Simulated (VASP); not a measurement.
# CaHN (I4mm) in VASP: notebook

Runs on CaHN. Level: r2SCAN. Tasks: electric field gradients.

Program: VASP 6.6.1. These are calculated values, not measurements. Logs are shortened: lines on timing, memory, paths and dates and some standing lists are left out, and cuts for length are marked.

### Step 1. The cell of the first run

It takes space group I4mm (No. 107, tetragonal). The conventional cell has a = 3.528 Å, b = 3.528 Å, c = 5.678 Å, α = 90.00°, β = 90.00°, γ = 90.00°. Within 3.1 Å of Ca (site symmetry 4mm) lie 5 N at 2.31 to 2.55 Å and 5 H at 2.34 to 2.54 Å. Within 1.4 Å of H (site symmetry 4mm) lie 1 N at 1.03 Å. N (site symmetry 4mm) has 1 H at 1.03 Å within 1.4 Å.

### Step 2. Electric field gradients, r2SCAN

File POSCAR:

```
CaHN
1.0
   -1.7640407162      1.7640407162      2.8390341091
    1.7640407162     -1.7640407162      2.8390341091
    1.7640407162      1.7640407162     -2.8390341091
Ca H N
1 1 1
Direct
    0.0517159100      0.0517159100      0.0000000000
    0.6399354400      0.6399354400      0.0000000000
    0.4583496500      0.4583496500      0.0000000000
```

File INCAR.step1:

```
SYSTEM = CaHN
PREC = Accurate ; ENCUT = 520
ISMEAR = -1 ; SIGMA = 0.03
LREAL = .FALSE. ; LASPH = .TRUE.
NELM = 80 ; NBANDS = 15
GGA = PE ; ALGO = Normal
EDIFF = 1E-4 ; LWAVE = .TRUE.
LCHARG = .FALSE.
```

File INCAR.step2:

```
SYSTEM = CaHN
PREC = Accurate ; ENCUT = 520
EDIFF = 1E-8 ; ISMEAR = -1
SIGMA = 0.03 ; LREAL = .FALSE.
LASPH = .TRUE. ; NELM = 80
ALGO = Normal ; ISIF = 2
LWAVE = .FALSE. ; LCHARG = .FALSE.
METAGGA = R2SCAN ; LMIXTAU = .TRUE.
LEFG = .TRUE. ; NBANDS = 15
ISTART = 1
```

File KPOINTS:

```
regular mesh
0
G
  9 9 9
  0 0 0
```

Potentials or basis: VASP PAW PBE potentials, release 64 (Ca_sv, H, N).

Launch:

```bash
$ cat potpaw_PBE.64/Ca_sv/POTCAR potpaw_PBE.64/H/POTCAR potpaw_PBE.64/N/POTCAR > POTCAR
$ cp INCAR.step1 INCAR
$ mpirun -np 1 vasp_std > vasp.out
$ cp INCAR.step2 INCAR
$ mpirun -np 1 vasp_std > vasp.out
```

OUTCAR:

```text
SYSTEM = CaHN
   PREC = Accurate
   ENCUT = 520
   EDIFF = 1E-8
   ISMEAR = -1
   LREAL = .FALSE.
   LASPH = .TRUE.
   NELM = 80
   ISIF = 2
   METAGGA = R2SCAN
   ISTART = 1

 ion  position               nearest neighbor table
   1  0.052  0.052  0.000-   3 2.31
   2  0.640  0.640  0.000-   3 1.03
   3  0.458  0.458  0.000-   2 1.03   1 2.31

  LATTYP: Found a body centered tetragonal cell.
 ALAT       =     3.5280814324
 C/A-ratio  =     1.6093926195

  Lattice vectors:

 A1 = (  -1.7640407162,   1.7640407162,   2.8390341091)
 A2 = (   1.7640407162,  -1.7640407162,   2.8390341091)
 A3 = (   1.7640407162,   1.7640407162,  -2.8390341091)

Analysis of symmetry for initial positions (statically):
=====================================================================
 Subroutine PRICEL returns:
 Original cell was already a primitive cell.

 Routine SETGRP: Setting up the symmetry group for a
 body centered tetragonal supercell.

 Subroutine GETGRP returns: Found  8 space group operations
 (whereof  8 operations were pure point group operations)
 out of a pool of 16 trial point group operations.

The static configuration has the point symmetry C_4v.

Analysis of symmetry for dynamics (positions and initial velocities):
=====================================================================
 Subroutine PRICEL returns:
 Original cell was already a primitive cell.

 Routine SETGRP: Setting up the symmetry group for a
 body centered tetragonal supercell.

 Subroutine GETGRP returns: Found  8 space group operations
 (whereof  8 operations were pure point group operations)
 out of a pool of 16 trial point group operations.

The dynamic configuration has the point symmetry C_4v.

 Subroutine INISYM returns: Found  8 space group operations
 (whereof  8 operations are pure point group operations),
 and found     1 'primitive' translations

----------------------------------------------------------------------------------------

                                     Primitive cell

  volume of cell :      35.3385

  direct lattice vectors                    reciprocal lattice vectors
    -1.764040716  1.764040716  2.839034109     0.000000000  0.283440170  0.176116236
     1.764040716 -1.764040716  2.839034109     0.283440170  0.000000000  0.176116236
     1.764040716  1.764040716 -2.839034109     0.283440170  0.283440170  0.000000000

  length of vectors
     3.779390688  3.779390688  3.779390688     0.333699353  0.333699353  0.400844932

  position of ions in fractional coordinates (direct lattice)
     0.051715910  0.051715910  0.000000000
     0.639935440  0.639935440  0.000000000
     0.458349650  0.458349650  0.000000000

  ion indices of the primitive-cell ions
   primitive index   ion index
                 1           1
                 2           2
                 3           3

----------------------------------------------------------------------------------------

 KPOINTS: regular mesh

Automatic generation of k-mesh.
 Grid dimensions read from file:
 generate k-points for:    9    9    9

 Generating k-lattice:

  Cartesian coordinates                     Fractional coordinates (reciprocal lattice)
     0.000000000  0.031493352  0.019568471     0.111111111 -0.000000000  0.000000000
     0.031493352  0.000000000  0.019568471    -0.000000000  0.111111111  0.000000000
     0.031493352  0.031493352  0.000000000     0.000000000  0.000000000  0.111111111

  Length of vectors
     0.037077706  0.037077706  0.044538326

  Shift w.r.t. Gamma in fractional coordinates (k-lattice)
     0.000000000  0.000000000  0.000000000

 Subroutine IBZKPT returns following result:
 ===========================================

 Found     75 irreducible k-points:

 Following reciprocal coordinates:
            Coordinates               Weight
  0.000000  0.000000  0.000000      1.000000
  0.111111 -0.000000  0.000000      8.000000
  0.222222  0.000000  0.000000      8.000000
  0.333333 -0.000000  0.000000      8.000000
  0.444444  0.000000  0.000000      8.000000
  0.111111  0.111111  0.000000      8.000000
[... 16 lines left out ...]
 -0.333333  0.333333  0.000000      4.000000
  0.444444  0.444444  0.000000      8.000000
 [... further k-points ...]
   k-points           NKPTS =     75   k-points in BZ     NKDIM =     75   number of bands    NBANDS=     15
   number of dos      NEDOS =    301   number of ions     NIONS =      3
   total plane-waves  NPLWV =  21952
   dimension x,y,z NGX =    28 NGY =   28 NGZ =   28
   dimension x,y,z NGXF=    56 NGYF=   56 NGZF=   56
   ions per type =               1   1   1
   NGX,Y,Z   is equivalent  to a cutoff of  12.32, 12.32, 12.32 a.u.
   NGXF,Y,Z  is equivalent  to a cutoff of  24.63, 24.63, 24.63 a.u.
 SYSTEM =  CaHN
   PREC   = accura    normal or accurate (medium, high low for compatibility)
   ISTART =      1    job   : 0-new  1-cont  2-samecut
   ICHARG =      0    charge: 1-file 2-atom 10-const
   ISPIN  =      1    spin polarized calculation?
   LNONCOLLINEAR =      F non collinear calculations
   LSORBIT =      F    spin-orbit coupling
   LASPH  =      T    aspherical Exc in radial PAW
   ENCUT  =  520.0 eV  38.22 Ry    6.18 a.u.   7.03  7.03  7.03*2*pi/ulx,y,z
   NELM   =     80;   NELMIN=  2; NELMDL=  0     # of ELM steps
   EDIFF  = 0.1E-07   stopping-criterion for ELM
   LREAL  =      F    real-space projection
   EDIFFG = 0.1E-06   stopping-criterion for IOM
   NSW    =      0    number of steps for IOM
   IBRION =     -1    ionic relax: 0-MD 1-quasi-New 2-CG
   NFREE  =      0    steps in history (QN), initial steepest desc. (CG)
   ISIF   =      2    stress and relaxation
   ISYM   =      2    0-nonsym 1-usesym 2-fastsym
   POTIM  = 0.5000    time-step for ionic-motion
   TEBEG  =    0.0;   TEEND  =   0.0 temperature during run
   PSTRESS=    0.0 pullay stress
   NELECT =      16.0000    total number of electrons
   NUPDOWN=      -1.0000    fix difference up-down
   EMIN   =  10.00;   EMAX   =-10.00  energy-range for DOS
   EFERMI =   0.00;   METHOD = LEGACY
   ISMEAR =    -1;   SIGMA  =   0.03  broadening in eV -4-tet -1-fermi 0-gaus
   EFERMI_NEDOS =   21; number of points for ismear=-14 and -15
   IALGO  =     38    algorithm
   IMIX   =      4    mixing-type and parameters
     AMIX     =   0.40;   BMIX     =  1.00
     AMIX_MAG =   1.60;   BMIX_MAG =  1.00
  volume/ion in A,a.u.               =      11.78        79.49
  Fermi-wavevector in a.u.,A,eV,Ry     =   1.257088  2.375551 21.500869  1.580269
  Thomas-Fermi vector in A             =   2.390764
   LORBIT       =      0    0 simple, 1 ext, 2 COOP (PROOUT), +10 PAW based schemes
   METAGGA = R2SCAN    functional components
   LHFCALC =     F    Hartree Fock is set to
   AEXX    =    0.0000 exact exchange contribution
   IVDW    =     0    specifies the selected vdW correction
   LEPSILON=     F    determine dielectric tensor
   LRPA    =     F    only Hartree local field effects (RPA)
 non-spin polarized calculation
  energy-cutoff  :      520.00
  volume of cell :       35.34
 maximum number of plane-waves:       973
   NGX = 15   NGY = 15   NGZ = 15

 number of electron      15.9999997 magnetization

 Free energy of the ion-electron system (eV)
  ---------------------------------------------------
  ext. energy  EPLUGINS =         0.00000000
  ---------------------------------------------------
  free energy    TOTEN  =       -22.29907942 eV

  energy without entropy =      -22.29907942  energy(sigma->0) =      -22.29907942

 E-fermi :   3.0344     XC(G=0): -10.3734

 val. band max:        2.4649932193   @ k =   0.0000   0.0000   0.0000
 cond. band min:       5.1645935784   @ k =   0.0000   0.0000   0.0000
 fundamental gap:      2.6996003591
 Fermi energy:         3.0344277385

 k-point     1 :       0.0000    0.0000    0.0000
  band No.  band energies     occupation
      1     -38.1239      2.00000
      2     -18.2717      2.00000
      3     -18.1210      2.00000
      4     -18.1210      2.00000
      5     -12.5810      2.00000
      6      -1.3585      2.00000
      7       2.4650      2.00000
      8       2.4650      2.00000
      9       5.1646      0.00000
     10       7.3630      0.00000
     11       8.4529      0.00000
     12       8.4529      0.00000
     13       8.5299      0.00000
     14       9.4421      0.00000
     15      15.2270      0.00000

 k-point     2 :       0.1111   -0.0000    0.0000
  band No.  band energies     occupation
      1     -38.1193      2.00000
      2     -18.2950      2.00000
      3     -18.1680      2.00000
      4     -18.1212      2.00000
      5     -12.4795      2.00000
      6      -1.5036      2.00000
      7       2.0733      2.00000
      8       2.3604      2.00000
      9       5.6414      0.00000
     10       7.4270      0.00000
     11       8.0937      0.00000
     12       8.3644      0.00000
     13       9.2458      0.00000
     14       9.8842      0.00000
     15      15.5731      0.00000

 k-point     3 :       0.2222    0.0000    0.0000
  band No.  band energies     occupation
      1     -38.1076      2.00000
      2     -18.3982      2.00000
      3     -18.2356      2.00000
      4     -18.1218      2.00000
      5     -12.2266      2.00000
      6      -1.8659      2.00000
      7       1.3710      2.00000
      8       2.1008      2.00000
      9       6.4394      0.00000
     10       7.6662      0.00000
     11       8.3970      0.00000
     12       8.5064      0.00000
     13      10.0695      0.00000
     14      10.6449      0.00000
     15      15.5939      0.00000
[... 343 lines left out ...]
 k-point    23 :      -0.3333    0.3333    0.0000
  band No.  band energies     occupation
      1     -38.0798      2.00000
      2     -18.4132      2.00000
      3     -18.3433      2.00000
      4     -18.2548      2.00000
      5     -12.0990      2.00000
      6      -1.5831      2.00000
      7       0.6619      2.00000
      8       1.5809      2.00000
      9       6.5051      0.00000
     10       6.7579      0.00000
     11       9.7890      0.00000
     12      10.0947      0.00000
     13      10.3214      0.00000
     14      11.7918      0.00000
     15      14.7484      0.00000

 k-point    24 :       0.4444    0.4444    0.0000
  band No.  band energies     occupation
      1     -38.0661      2.00000
      2     -18.4166      2.00000
      3     -18.3892      2.00000
      4     -18.3038      2.00000
      5     -12.1310      2.00000
      6      -1.7131      2.00000
      7       0.9183      2.00000
      8       1.3471      2.00000
      9       6.3191      0.00000
     10       7.7035      0.00000
     11       9.7922      0.00000
     12      10.2104      0.00000
     13      10.7534      0.00000
     14      12.4674      0.00000
     15      13.2724      0.00000

 [... further k-points ...]

------------------------ aborting loop because EDIFF is reached ----------------------------------------

  FORCE on cell =-STRESS in cart. coord.  units (eV):
  Direction    XX          YY          ZZ          XY          YZ          ZX
  --------------------------------------------------------------------------------------
  -------------------------------------------------------------------------------------
  Total        0.0053435      0.0053435     -0.0442338      0.0000000      0.0000000      0.0000000
  in kB        0.2422656      0.2422656     -2.0054742      0.0000000      0.0000000      0.0000000
  external PRESSURE =      -0.5069810 kB  Pullay stress =       0.0000000 kB

 VOLUME and BASIS-vectors are now :
 -----------------------------------------------------------------------------
  energy-cutoff  :      520.00
  volume of cell :       35.34
      direct lattice vectors                 reciprocal lattice vectors
    -1.764040716  1.764040716  2.839034109     0.000000000  0.283440170  0.176116236
     1.764040716 -1.764040716  2.839034109     0.283440170  0.000000000  0.176116236
     1.764040716  1.764040716 -2.839034109     0.283440170  0.283440170  0.000000000

 POSITION                                       TOTAL-FORCE (eV/Angst)
 -----------------------------------------------------------------------------------
      0.00000      0.00000      0.29365        -0.000000     -0.000000      0.006903
      0.00000      0.00000      3.63360         0.000000      0.000000     -0.003239
      0.00000      0.00000      2.60254        -0.000000     -0.000000     -0.003664
 -----------------------------------------------------------------------------------
    total drift:                               -0.000000     -0.000000     -0.003721

  FREE ENERGIE OF THE ION-ELECTRON SYSTEM (eV)
  ---------------------------------------------------
  free  energy   TOTEN  =       -22.2990794169 eV

  energy  without entropy=      -22.2990794168  energy(sigma->0) =      -22.29907942

 Electric field gradients (V/A^2)
---------------------------------------------------------------------
 ion       V_xx      V_yy      V_zz      V_xy      V_xz      V_yz
---------------------------------------------------------------------
   1     -10.959   -10.959    21.918    -0.001    -0.000    -0.000
   2     -20.079   -20.079    40.158     0.001     0.001     0.001
   3     -37.092   -37.092    74.185    -0.000    -0.000    -0.000
---------------------------------------------------------------------

 Electric field gradients after diagonalization (V/A^2)
 (convention: |V_zz| > |V_xx| > |V_yy|)
----------------------------------------------------------------------
 ion       V_xx      V_yy      V_zz     asymmetry (V_yy - V_xx)/ V_zz
----------------------------------------------------------------------
   1     -10.960   -10.958    21.918       0.000
   2     -20.081   -20.078    40.158       0.000
   3     -37.093   -37.092    74.185       0.000
----------------------------------------------------------------------

           NMR quadrupolar parameters

 Cq : quadrupolar parameter    Cq=e*Q*V_zz/h
 eta: asymmetry parameters     (V_yy - V_xx)/ V_zz
 Q  : nuclear electric quadrupole moment in mb (millibarn)
----------------------------------------------------------------------
 ion       Cq(MHz)       eta       Q (mb)
----------------------------------------------------------------------
   1       0.053       0.000       1.000
   2       0.097       0.000       1.000
   3       0.179       0.000       1.000
----------------------------------------------------------------------
```

Run time: 2.2 min. Hardware: 1 thread of Intel Xeon Platinum 8488C (Sapphire Rapids), shared host; peak memory 0.19 GiB.

What came out:

```yaml
Free_energy: -22.2991 eV
Pressure: -0.1 GPa
Largest_force: 0.007 eV/Å
Band_gap_on_the_k_mesh: 2.70 eV
Largest_electric_field_gradient_by_atom: Ca +21.9; H +40.2; N +74.2 V/Å²
```

Forces on the atoms (eV/Å):
```
Ca   0.000  0.000  0.007
H    0.000  0.000 -0.003
N    0.000  0.000 -0.004
```

Electric field gradients, principal values (V/Å²):
```
atom    least   middle  greatest (by size)
1 Ca  -10.958  -10.960              21.918
 2 H  -20.078  -20.081              40.158
 3 N  -37.092  -37.093              74.185
```

Caveat: without QUAD_EFG the Cq values of the log hold for a quadrupole moment of 1 mb, not for the nuclei; the PAW data sets were made with another functional, which shifts forces and pressure a little; an odd mesh through Γ misses points on the zone boundary, where band edges can lie.

(Continued in part 2 of 2.)
